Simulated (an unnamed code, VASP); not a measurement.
**ZrRu in two plane-wave programs**

One calculation is typed for both programs; each brings its own data sets and cutoff. How far apart do they land? The structure shown is the end of the VASP relaxation below.

Calculated with the unnamed code; plane waves, with VASP 6.6.1 beside it; single point at PBE with D3(BJ).

**1. Starting point**

The cell holds 10 atoms: 5 Zr and 5 Ru. Its edges and angles: a = 3.250 Å, b = 4.596 Å, c = 24.192 Å, α = 90.0°, β = 90.0°, γ = 90.0°. It derives from ZrRu. The (1 1 0) slab of ZrRu, cut from the database cell (so at first; earlier steps may have moved the atoms). Vacuum lies along c.

Coordinates:

```xyz
10
Lattice="3.2500 0.0000 0.0000 0.0000 4.5962 0.0000 0.0000 0.0000 24.1924" Properties=species:S:1:pos:R:3
Zr    1.6250    0.0000    7.5000
Zr    1.6250    2.2981    9.7981
Zr    1.6250    0.0000   12.1017
Zr    1.6250    2.2981   14.4042
Zr    1.6250    0.0000   16.7257
Ru    0.0000    2.2981    7.5000
Ru    0.0000    0.0000    9.7981
Ru    0.0000    2.2981   12.0833
Ru    0.0000    0.0000   14.3947
Ru    0.0000    2.2981   16.5081
```

**2. VASP: relaxation, PBE with D3(BJ)**

This run makes the geometry at which the two programs are then compared.

Lines of VASP's logs that name or quote its potential files are left out.

INCAR

```
SYSTEM = ZrRu
PREC = Normal
ENCUT = 300
EDIFF = 1E-05
NELM = 120
ISMEAR = 1
SIGMA = 0.1
LREAL = .FALSE.
ALGO = Fast
GGA = PE
IVDW = 12
NBANDS = 80
LORBIT = 11
LWAVE = .FALSE.
LCHARG = .FALSE.
KPAR = 2
IBRION = 2
NSW = 40
ISIF = 2
EDIFFG = -0.03
POTIM = 0.4
MAXMIX = 40
IDIPOL = 3
LDIPOL = .TRUE.
DIPOL = 0.5 0.5 0.5
```

POSCAR

```
ZrRu
1.0
    3.2500000000      0.0000000000      0.0000000000
    0.0000000000      4.5961940777      0.0000000000
    0.0000000000      0.0000000000     24.1923881554
Zr Ru
5 5
Selective dynamics
Direct
    0.5000000000      0.0000000000      0.3100148700  F F F
    0.5000000000      0.5000000000      0.4050074300  F F F
    0.5000000000      0.0000000000      0.5000000000  T T T
    0.5000000000      0.5000000000      0.5949925700  T T T
    0.5000000000      0.0000000000      0.6899851300  T T T
    0.0000000000      0.5000000000      0.3100148700  F F F
    0.0000000000      0.0000000000      0.4050074300  F F F
    0.0000000000      0.5000000000      0.5000000000  T T T
    0.0000000000      0.0000000000      0.5949925700  T T T
    0.0000000000      0.5000000000      0.6899851300  T T T
```

KPOINTS

```
Automatic mesh
0
Gamma
6 4 1
0 0 0
```

The projector-augmented-wave data sets are Zr_sv and Ru_pv (PBE family, release 64).

Run with:

```console
> mpirun -np 2 vasp_std
```

Numbers of over 12 decimals in the logs are rounded to 6 here.

Log:

```text
[banner, memory and clock lines left out]
running    2 mpi-ranks, on    1 nodes
 distrk:  each k-point on    1 cores,    2 groups
 distr:  one band on    1 cores,    1 groups

 POSCAR found type information on POSCAR ZrRu
 POSCAR found :  2 types and      10 ions
 LDA part: xc-table for (Slater+PW92), standard interpolation
 POSCAR, INCAR and KPOINTS ok, starting setup
 FFT: planning ... GRIDC
 FFT: planning ... GRID_SOFT
 FFT: planning ... GRID
 WAVECAR not read
 entering main loop
       N       E                     dE             d eps       ncg     rms          rms(c)
DAV:   1     0.101786866135E+04    0.10179E+04   -0.61295E+04  2352   0.105E+03
DAV:   2    -0.202559818407E+02   -0.10381E+04   -0.10025E+04  2112   0.382E+02
DAV:   3    -0.890210752089E+02   -0.68765E+02   -0.67263E+02  3040   0.719E+01
DAV:   4    -0.968946976179E+02   -0.78736E+01   -0.78381E+01  3168   0.200E+01
DAV:   5    -0.973662021323E+02   -0.47150E+00   -0.47128E+00  2736   0.450E+00    0.341E+01
RMM:   6    -0.945960366729E+02    0.27702E+01   -0.21514E+01  2208   0.114E+01    0.171E+01
RMM:   7    -0.112064390652E+03   -0.17468E+02   -0.38985E+01  2390   0.156E+01    0.347E+01
RMM:   8    -0.937473013498E+02    0.18317E+02   -0.21786E+01  2301   0.124E+01    0.118E+01
RMM:   9    -0.911572911332E+02    0.25900E+01   -0.60845E+00  2162   0.708E+00    0.460E+00
RMM:  10    -0.923721291718E+02   -0.12148E+01   -0.23023E+00  2608   0.245E+00    0.598E+00
RMM:  11    -0.911779344812E+02    0.11942E+01   -0.52946E-01  2494   0.146E+00    0.337E+00
RMM:  12    -0.910905772525E+02    0.87357E-01   -0.18753E-01  2365   0.113E+00    0.232E+00
RMM:  13    -0.910517428332E+02    0.38834E-01   -0.14370E-01  2341   0.111E+00    0.125E+00
RMM:  14    -0.910362005345E+02    0.15542E-01   -0.79477E-02  2523   0.644E-01    0.587E-01
RMM:  15    -0.910358255492E+02    0.37499E-03   -0.26036E-02  2696   0.373E-01    0.384E-01
RMM:  16    -0.910355806858E+02    0.24486E-03   -0.82399E-03  2536   0.261E-01    0.240E-01
WARNING in EDDRMM: call to ZHEGV failed, returncode =   8  4     62
RMM:  17    -0.910352176679E+02    0.36302E-03   -0.72718E-03  2797   0.168E-01    0.610E-02
RMM:  18    -0.910354088034E+02   -0.19114E-03   -0.24648E-03  2840   0.957E-02    0.577E-02
RMM:  19    -0.910354109024E+02   -0.20990E-05   -0.92970E-04  2534   0.684E-02    0.447E-02
RMM:  20    -0.910354198059E+02   -0.89035E-05   -0.43609E-04  2466   0.455E-02    0.294E-02
RMM:  21    -0.910354624112E+02   -0.42605E-04   -0.22890E-04  2226   0.309E-02    0.204E-02
RMM:  22    -0.910355508230E+02   -0.88412E-04   -0.12054E-04  2137   0.256E-02    0.767E-03
WARNING in EDDRMM: call to ZHEGV failed, returncode =   6  3     56
RMM:  23    -0.910356521153E+02   -0.10129E-03   -0.95170E-05  1836   0.199E-02    0.792E-03
RMM:  24    -0.910357366575E+02   -0.84542E-04   -0.41985E-05  1434   0.134E-02    0.574E-03
RMM:  25    -0.910358259331E+02   -0.89276E-04   -0.29245E-05  1442   0.112E-02    0.331E-03
RMM:  26    -0.910358746634E+02   -0.48730E-04   -0.16375E-05  1170   0.836E-03    0.168E-03
RMM:  27    -0.910359099784E+02   -0.35315E-04   -0.14068E-05  1043   0.720E-03    0.165E-03
RMM:  28    -0.910359157103E+02   -0.57319E-05   -0.69528E-06   811   0.584E-03
   1 F= -.95721170E+02 E0= -.95722168E+02  d E =-.957212E+02
[... from here on, the cycles between the ionic steps are left out ...]
   2 F= -.95803697E+02 E0= -.95804527E+02  d E =-.825263E-01
[...]
WARNING in EDDRMM: call to ZHEGV failed, returncode =   8  4     42
WARNING in EDDRMM: call to ZHEGV failed, returncode =   6  3     41
   4 F= -.95858421E+02 E0= -.95860573E+02  d E =-.122763E-01
   5 F= -.95862084E+02 E0= -.95864436E+02  d E =-.159393E-01
   6 F= -.95862134E+02 E0= -.95864507E+02  d E =-.159895E-01
   7 F= -.95862128E+02 E0= -.95864493E+02  d E =-.159830E-01
   8 F= -.95862578E+02 E0= -.95864995E+02  d E =-.449756E-03
[...]
WARNING in EDDRMM: call to ZHEGV failed, returncode =   6  3     51
   9 F= -.95862789E+02 E0= -.95865264E+02  d E =-.661061E-03
  10 F= -.95863252E+02 E0= -.95865732E+02  d E =-.462638E-03
  11 F= -.95864061E+02 E0= -.95866563E+02  d E =-.127213E-02
  12 F= -.95864128E+02 E0= -.95866643E+02  d E =-.133890E-02
  13 F= -.95864386E+02 E0= -.95866920E+02  d E =-.258441E-03
 trial-energy change:   -0.000258  1 .order   -0.000243   -0.000292   -0.000194
 step:   2.2376(harm=  2.2376)  dis= 0.00000  next Energy=   -95.864561 (dE=-0.433E-03)
 bond charge predicted
       N       E                     dE             d eps       ncg     rms          rms(c)
DAV:   1    -0.911549402386E+02    0.68957E-02   -0.96894E-01  2000   0.625E+00    0.151E-01
RMM:   2    -0.911590190237E+02   -0.40788E-02   -0.43087E-02  1861   0.945E-01    0.271E-02
RMM:   3    -0.911593432364E+02   -0.32421E-03   -0.39789E-03  2002   0.228E-01    0.127E-02
RMM:   4    -0.911594487813E+02   -0.10554E-03   -0.96106E-04  2510   0.756E-02    0.168E-02
RMM:   5    -0.911594631266E+02   -0.14345E-04   -0.15635E-04  2037   0.282E-02    0.165E-02
RMM:   6    -0.911594662466E+02   -0.31200E-05   -0.36168E-05  1452   0.140E-02
  14 F= -.95864616E+02 E0= -.95867185E+02  d E =-.487893E-03
 curvature:  -5.14 expect dE=-0.910E-04 dE for cont linesearch -0.525E-06
 trial: gam=-0.03420 g(F)=  0.177E-04 g(S)=  0.000E+00 ort = 0.135E-04 (trialstep = 0.105E+01)
 search vector abs. value=  0.189E-04
 reached required accuracy - stopping structural energy minimisation
```

Parts of OUTCAR (step 2):

```text
ion  position               nearest neighbor table
   1  0.500  0.000  0.310-   7 2.81   7 2.81   6 2.81   6 2.81   6 2.81   6 2.81   2 3.25   2 3.25

  LATTYP: Found a simple orthorhombic cell.
 ALAT       =     3.2500000000
 B/A-ratio  =     1.4142135624
 C/A-ratio  =     7.4438117401

 Subroutine GETGRP returns: Found  8 space group operations
 (whereof  8 operations were pure point group operations)

The static configuration has the point symmetry D_2h.

 Found     12 irreducible k-points:

   k-points           NKPTS =     12   k-points in BZ     NKDIM =     12   number of bands    NBANDS=     80

   dimension x,y,z NGX =    14 NGY =   20 NGZ =  108
   dimension x,y,z NGXF=    28 NGYF=   40 NGZF=  216

   ENCUT  =  300.0 eV  22.05 Ry    4.70 a.u.   4.59  6.49 34.17*2*pi/ulx,y,z

   NELECT =     130.0000    total number of electrons

 k-points in reciprocal lattice and weights: Automatic mesh
   0.00000000  0.00000000  0.00000000       0.042
   0.16666667  0.00000000  0.00000000       0.083
   0.33333333  0.00000000  0.00000000       0.083
   0.50000000  0.00000000  0.00000000       0.042
   0.00000000  0.25000000  0.00000000       0.083
   0.16666667  0.25000000  0.00000000       0.167
   0.33333333  0.25000000  0.00000000       0.167
   0.50000000  0.25000000  0.00000000       0.083
   0.00000000  0.50000000  0.00000000       0.042
   0.16666667  0.50000000  0.00000000       0.083
   0.33333333  0.50000000  0.00000000       0.083
   0.50000000  0.50000000  0.00000000       0.042

 Edisp (eV)   -4.70255

 dipolmoment           0.000000      0.000000     -0.024536 electrons x Angstroem

 average (electrostatic) potential at core
       1 -80.7622       2 -80.3509       3 -80.4049       4 -80.1733       5 -80.8221
       6 -75.8077       7 -76.3348       8 -76.2843       9 -76.2966      10 -75.8447

 E-fermi :   3.1734

 k-point     1 :       0.0000    0.0000    0.0000
  band No.  band energies     occupation
    ...
     60       1.9669      2.00000
     61       2.2602      2.00000
     62       2.2872      2.00000
     63       2.5219      2.00000
     64       3.0712      2.05453
     65       3.2765     -0.05612
     66       4.1814     -0.00000
     67       4.2824     -0.00000
     68       4.5079     -0.00000
     69       4.6403     -0.00000
    ...

 k-point     2 :       0.1667    0.0000    0.0000
  band No.  band energies     occupation
    ...
     61       1.9839      2.00000
     62       2.3645      2.00000
     63       2.4396      2.00000
     64       3.0110      2.04398
     65       3.0310      2.06172
     66       3.7591     -0.00000
     67       4.2969     -0.00000
     68       4.3025     -0.00000
     69       4.4588     -0.00000
     70       4.6644     -0.00000
    ...

 k-point     3 :       0.3333    0.0000    0.0000
  band No.  band energies     occupation
    ...
     63       2.1897      2.00000
     64       2.6969      2.00000
     65       2.7797      2.00000
     66       2.9759      2.01731
     67       3.0221      2.05413
     68       3.6351     -0.00000
     69       4.0784     -0.00000
     70       4.0992     -0.00000
     71       4.4061     -0.00000
     72       4.5006     -0.00000
    ...

 Edisp (eV)   -4.70515

  Total      -8.03604    -8.70794    -3.16283     0.00000     0.00000     0.00000
  in kB     -35.62808   -38.60697   -14.02252     0.00000     0.00000     0.00000
  external pressure =      -29.42 kB  Pullay stress =        0.00 kB

  energy-cutoff  :      300.00
  volume of cell :      361.38
      direct lattice vectors                 reciprocal lattice vectors
     3.250000000  0.000000000  0.000000000     0.307692308  0.000000000  0.000000000
     0.000000000  4.596194078  0.000000000     0.000000000  0.217571317  0.000000000
     0.000000000  0.000000000 24.192388155     0.000000000  0.000000000  0.041335316

 POSITION                                       TOTAL-FORCE (eV/Angst)
 -----------------------------------------------------------------------------------
      1.62500      0.00000      7.50000         0.000000      0.000000     -0.460283
      1.62500      2.29810      9.79810         0.000000      0.000000     -0.731040
      1.62500      0.00000     12.10174         0.000000      0.000000     -0.007659
      1.62500      2.29810     14.40422         0.000000      0.000000      0.000272
      1.62500      0.00000     16.72574         0.000000      0.000000     -0.007754
      0.00000      2.29810      7.50000         0.000000      0.000000      1.347041
      0.00000      0.00000      9.79810         0.000000      0.000000     -0.161073
      0.00000      2.29810     12.08332         0.000000      0.000000      0.017809
      0.00000      0.00000     14.39468         0.000000      0.000000      0.004434
      0.00000      2.29810     16.50815         0.000000      0.000000     -0.001747
 -----------------------------------------------------------------------------------
    total drift:                                0.000000     -0.000000      0.003183

  FREE ENERGIE OF THE ION-ELECTRON SYSTEM (eV)
  ---------------------------------------------------
  free  energy   TOTEN  =       -95.8646159207 eV

  energy  without entropy=      -95.8723231726  energy(sigma->0) =      -95.86718500

 reached required accuracy - stopping structural energy minimisation

 vacuum level on the upper side and lower side of the slab         6.742         7.049

 total charge
# of ion       s       p       d       tot
------------------------------------------
    1        2.234   5.968   1.568   9.770
    2        2.237   6.010   1.596   9.843
    3        2.237   6.007   1.607   9.851
    4        2.243   6.012   1.648   9.903
    5        2.233   5.964   1.566   9.763
    6        0.367   6.127   6.111  12.605
    7        0.388   6.201   6.090  12.679
    8        0.387   6.199   6.101  12.687
    9        0.386   6.205   6.082  12.673
   10        0.385   6.150   6.143  12.678
--------------------------------------------------
tot         13.096  60.844  38.512 112.452

[... 3 further parts left out ...]
```

(Continued in part 2 of 2.)

[Lines on the potential files, build, host, timing and source positions are cut from VASP's logs without a mark.]

[Logs are printed without paths, hosts, clocks, repeated set-up lines and the standing remarks that a program may print on its own settings, such as how far it seeks lower states.]

[Hosts, paths, dates, database ids (printed as entryN), source tags and the programs' standing remarks are cut or masked in the printed files.]
